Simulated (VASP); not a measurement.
# V2O3F (Amm2) in VASP: single point with PBEsol

Aim: the single point of V2O3F with PBEsol.

Program: VASP 6.6.1. These are calculated values, not measurements. Logs are shortened: lines on timing, memory, paths and dates and some standing lists are left out, and cuts for length are marked.

## 1. The cell of the first run

Symmetry: Amm2, No. 38, orthorhombic system. The conventional cell has a = 2.775 Å, b = 6.033 Å, c = 6.309 Å, α = 90.00°, β = 90.00°, γ = 90.00°. V (site symmetry mm2) has 4 O at 1.81 to 1.84 Å and 2 F at 1.94 Å within 2.4 Å. V (site symmetry mm2) has 5 O at 1.74 to 1.83 Å and 1 F at 2.04 Å within 2.3 Å. O (site symmetry mm2) has 3 V at 1.74 to 1.81 Å within 2.3 Å. Within 2.4 Å of O (site symmetry m) lie 3 V at 1.83 to 1.84 Å and 1 O at 2.37 Å. F (site symmetry mm2) has 3 V at 1.94 to 2.04 Å and 9 O at 2.53 to 2.64 Å and 2 F at 2.78 Å within 2.8 Å.

## 2. Single point, PBEsol, collinear spin, ferromagnetic start

INCAR

```
SYSTEM = V2O3F
PREC = Accurate
ENCUT = 520
EDIFF = 1E-6
ISMEAR = 0
SIGMA = 0.1
LREAL = .FALSE.
LASPH = .TRUE.
NELM = 150
ALGO = Normal
ISIF = 2
LWAVE = .FALSE.
LCHARG = .FALSE.
ISPIN = 2
MAGMOM = 2 2 0 0 0 0
LORBIT = 11
LMAXMIX = 4
GGA = PS
NBANDS = 38
```

KPOINTS

```
Automatic mesh
0
G
  12 8 8
  0 0 0
```

POSCAR

```
V2O3F
1.0
    2.7751261283      0.0000000000      0.0000000000
    0.0000000000      3.0165230954      3.1543337245
    0.0000000000     -3.0165230954      3.1543337245
V O F
2 3 1
Direct
    0.0000000000      0.9819520000      0.9819520000
    0.5000000000      0.5209060000      0.5209060000
    0.5000000000      0.7971250000      0.7971250000
    0.0000000000      0.3048160000      0.6973540000
    0.0000000000      0.6973540000      0.3048160000
    0.5000000000      0.1978470000      0.1978470000
```

Potentials or basis: VASP PAW PBE potentials, release 64 (V_sv, O, F).

Run with:

```bash
$ cat potpaw_PBE.64/V_sv/POTCAR potpaw_PBE.64/O/POTCAR potpaw_PBE.64/F/POTCAR > POTCAR
$ mpirun -np 1 vasp_std > vasp.out
```

OUTCAR:

```text
SYSTEM = V2O3F
   PREC = Accurate
   ENCUT = 520
   EDIFF = 1E-6
   ISMEAR = 0
   LREAL = .FALSE.
   LASPH = .TRUE.
   NELM = 150
   ISIF = 2
   ISPIN = 2
   LORBIT = 11
   GGA = PS

 ion  position               nearest neighbor table
   1  0.000  0.982  0.982-   3 1.81   3 1.81   5 1.84   4 1.84   6 1.94   6 1.94
   2  0.500  0.521  0.521-   3 1.74   4 1.83   5 1.83   4 1.83   5 1.83   6 2.04
   3  0.500  0.797  0.797-   2 1.74   1 1.81   1 1.81
   4  0.000  0.305  0.697-   2 1.83   2 1.83   1 1.84
   5  0.000  0.697  0.305-   2 1.83   2 1.83   1 1.84
   6  0.500  0.198  0.198-   1 1.94   1 1.94   2 2.04

  LATTYP: Found a base centered orthorhombic cell.
 ALAT       =     6.0330461908
 B/A-ratio  =     1.0456852558
 C/A-ratio  =     0.4599875487

  Lattice vectors:

 A1 = (   0.0000000000,   3.0165230954,  -3.1543337245)
 A2 = (   0.0000000000,   3.0165230954,   3.1543337245)
 A3 = (   2.7751261283,   0.0000000000,   0.0000000000)

Analysis of symmetry for initial positions (statically):
=====================================================================
 Subroutine PRICEL returns:
 Original cell was already a primitive cell.

 Routine SETGRP: Setting up the symmetry group for a
 base centered orthorhombic supercell.

 Subroutine GETGRP returns: Found  4 space group operations
 (whereof  4 operations were pure point group operations)
 out of a pool of  8 trial point group operations.

The static configuration has the point symmetry C_2v.

Analysis of symmetry for dynamics (positions and initial velocities):
=====================================================================
 Subroutine PRICEL returns:
 Original cell was already a primitive cell.

 Routine SETGRP: Setting up the symmetry group for a
 base centered orthorhombic supercell.

 Subroutine GETGRP returns: Found  4 space group operations
 (whereof  4 operations were pure point group operations)
 out of a pool of  8 trial point group operations.

The dynamic configuration has the point symmetry C_2v.

Analysis of structural, dynamic, and magnetic symmetry:
=====================================================================
 Subroutine PRICEL returns:
 Original cell was already a primitive cell.

 Routine SETGRP: Setting up the symmetry group for a
 base centered orthorhombic supercell.

 Subroutine GETGRP returns: Found  4 space group operations
 (whereof  4 operations were pure point group operations)
 out of a pool of  8 trial point group operations.

The overall configuration has the point symmetry C_2v.
[... 142 lines left out ...]
 maximum number of plane-waves:      1452
 NGX is ok and might be reduce to    24
   NGX = 11   NGY = 17   NGZ = 17

 number of electron      51.0000012 magnetization       2.9992725

 Free energy of the ion-electron system (eV)
  ---------------------------------------------------
  ext. energy  EPLUGINS =         0.00000000
  ---------------------------------------------------
  free energy    TOTEN  =       -50.89942136 eV

  energy without entropy =      -50.88915521  energy(sigma->0) =      -50.89428829

 E-fermi :   8.4616     XC(G=0): -12.6065

 val. band max:        8.4601981227   @ k =   0.0833  -0.3750   0.3750
 cond. band min:       8.4692082511   @ k =   0.0000   0.3750   0.1250
 fundamental gap:      0.0090101283
 Fermi energy:         8.4615596352

 spin component 1

 k-point     1 :       0.0000    0.0000    0.0000
  band No.  band energies     occupation
      1     -57.4667      1.00000
      2     -57.3274      1.00000
      3     -31.6214      1.00000
      4     -31.5690      1.00000
      5     -31.3904      1.00000
      6     -31.3541      1.00000
[... 949 lines left out ...]
     36      18.0683      0.00000
     37      20.2229      0.00000

 [... further k-points ...]

 spin component 2

 k-point     1 :       0.0000    0.0000    0.0000
  band No.  band energies     occupation
      1     -56.1452      1.00000
      2     -55.7087      1.00000
      3     -30.3052      1.00000
      4     -30.2454      1.00000
      5     -30.0824      1.00000
      6     -29.8811      1.00000
[... 949 lines left out ...]
     36      18.3107      0.00000
     37      20.6854      0.00000

 [... further k-points ...]

 [bands above 37 left out]

------------------------ aborting loop because EDIFF is reached ----------------------------------------

  FORCE on cell =-STRESS in cart. coord.  units (eV):
  Direction    XX          YY          ZZ          XY          YZ          ZX
  --------------------------------------------------------------------------------------
  -------------------------------------------------------------------------------------
  Total       15.0840445     14.6909574     14.4983102      0.0000000      0.0000000      0.0000000
  in kB      457.6161804    445.6907967    439.8463104      0.0000000      0.0000000      0.0000000
  external PRESSURE =     447.7177625 kB  Pullay stress =       0.0000000 kB

 VOLUME and BASIS-vectors are now :
 -----------------------------------------------------------------------------
  energy-cutoff  :      520.00
  volume of cell :       52.81
      direct lattice vectors                 reciprocal lattice vectors
     2.775126128  0.000000000  0.000000000     0.360343982  0.000000000  0.000000000
     0.000000000  3.016523095  3.154333724     0.000000000  0.165753745  0.158512080
     0.000000000 -3.016523095  3.154333724     0.000000000 -0.165753745  0.158512080

 POSITION                                       TOTAL-FORCE (eV/Angst)
 -----------------------------------------------------------------------------------
      0.00000      0.00000      6.19481         0.000000     -0.000000      0.308242
      1.38756      0.00000      3.28622         0.000000     -0.000000     -1.146925
      1.38756      0.00000      5.02880         0.000000     -0.000000      0.362502
      0.00000     -1.18410      3.16118         0.000000     -1.530865     -0.315191
      0.00000      1.18410      3.16118         0.000000      1.530865     -0.315191
      1.38756      0.00000      1.24815         0.000000     -0.000000      1.106563
 -----------------------------------------------------------------------------------
    total drift:                                0.000000     -0.000004      0.000985

  FREE ENERGIE OF THE ION-ELECTRON SYSTEM (eV)
  ---------------------------------------------------
  free  energy   TOTEN  =       -50.8994213639 eV

  energy  without entropy=      -50.8891552129  energy(sigma->0) =      -50.89428829

 total charge

# of ion       s       p       d       tot
------------------------------------------
    1        2.304   6.383   3.225  11.912
    2        2.338   6.435   3.245  12.018
    3        1.577   3.578   0.000   5.156
    4        1.575   3.561   0.000   5.136
    5        1.575   3.561   0.000   5.136
    6        1.738   4.415   0.000   6.154
--------------------------------------------------
tot         11.107  27.933   6.470  45.510

 magnetization (x)

# of ion       s       p       d       tot
------------------------------------------
    1        0.017   0.018   1.571   1.606
    2        0.020   0.016   1.265   1.301
    3       -0.004  -0.047   0.000  -0.051
    4       -0.002  -0.032   0.000  -0.035
    5       -0.002  -0.032   0.000  -0.035
    6        0.001   0.027   0.000   0.027
--------------------------------------------------
tot          0.029  -0.051   2.836   2.814
```

Run time: 12 min. Hardware: 1 thread of AMD EPYC (Zen 3), shared host; peak memory 0.46 GiB.

Results:

```
Free energy                                           : -50.8994 eV
Pressure                                              : 44.8 GPa
Largest force                                         : 1.563 eV/Å
Band gap on the k mesh                                : zero (filled and empty bands overlap)
Net moment                                            : 3.00 μB per cell
Site moments                                          : V +1.61, +1.30; O -0.05, -0.04 (each value once); F +0.03 μB
Valence electrons inside the program's atomic spheres : V 11.91, 12.02; O 5.16, 5.14 (each value once); F 6.15
```

Forces in eV/Å, atoms in the order of the input:
```
V    0.000  0.000  0.308
V    0.000  0.000 -1.147
O    0.000  0.000  0.363
O    0.000 -1.531 -0.315
O    0.000  1.531 -0.315
F    0.000  0.000  1.107
```

Stress tensor (GPa, compression positive):
```
45.76  0.00  0.00
 0.00 44.57  0.00
 0.00  0.00 43.98
```

Levels at points of the mesh, in eV from the Fermi level:
Spin up:
```
           k point  band 24  band 25  band 26  band 27  band 28  band 29  band 30  band 31
(0.00, 0.00, 0.00)    -2.85    -1.33    -0.96    -0.70    -0.55    -0.55     1.85     2.06
(0.50, 0.00, 0.00)    -4.69    -0.66     0.23     0.28     0.36     0.96     1.19     2.67
(0.00, 0.50, 0.00)    -3.70    -1.00    -0.34    -0.30     0.35     0.48     1.09     3.43
(0.50, 0.50, 0.00)    -3.88    -1.20    -1.20     0.25     0.29     0.92     1.50     2.11
(0.00, 0.50, 0.50)    -3.82    -1.40    -1.12    -0.52    -0.50     0.82     1.38     3.37
(0.50, 0.50, 0.50)    -4.10    -0.47    -0.10     0.25     0.31     0.32     0.44     2.89
```
Spin down:
```
           k point  band 21  band 22  band 23  band 24  band 25  band 26  band 27  band 28
(0.00, 0.00, 0.00)    -3.96    -3.75    -3.72    -2.90     0.18     0.39     0.76     0.96
(0.50, 0.00, 0.00)    -5.45    -5.24    -4.64    -4.55     0.70     1.56     1.70     2.13
(0.00, 0.50, 0.00)    -5.66    -4.46    -4.29    -3.72     0.63     0.95     1.28     1.79
(0.50, 0.50, 0.00)    -5.31    -4.84    -4.82    -3.91     0.22     0.28     1.61     2.17
(0.00, 0.50, 0.50)    -5.12    -5.11    -3.89    -3.76     0.07     0.33     1.02     1.19
(0.50, 0.50, 0.50)    -5.35    -4.09    -4.01    -3.99     0.79     1.25     1.64     1.69
```

Caveat: the cell stands under pressure; the PAW data sets were made with another functional, which shifts forces and pressure a little; semilocal functionals often make such compounds metallic where correlation or magnetic order opens a gap, which also shifts bond lengths.
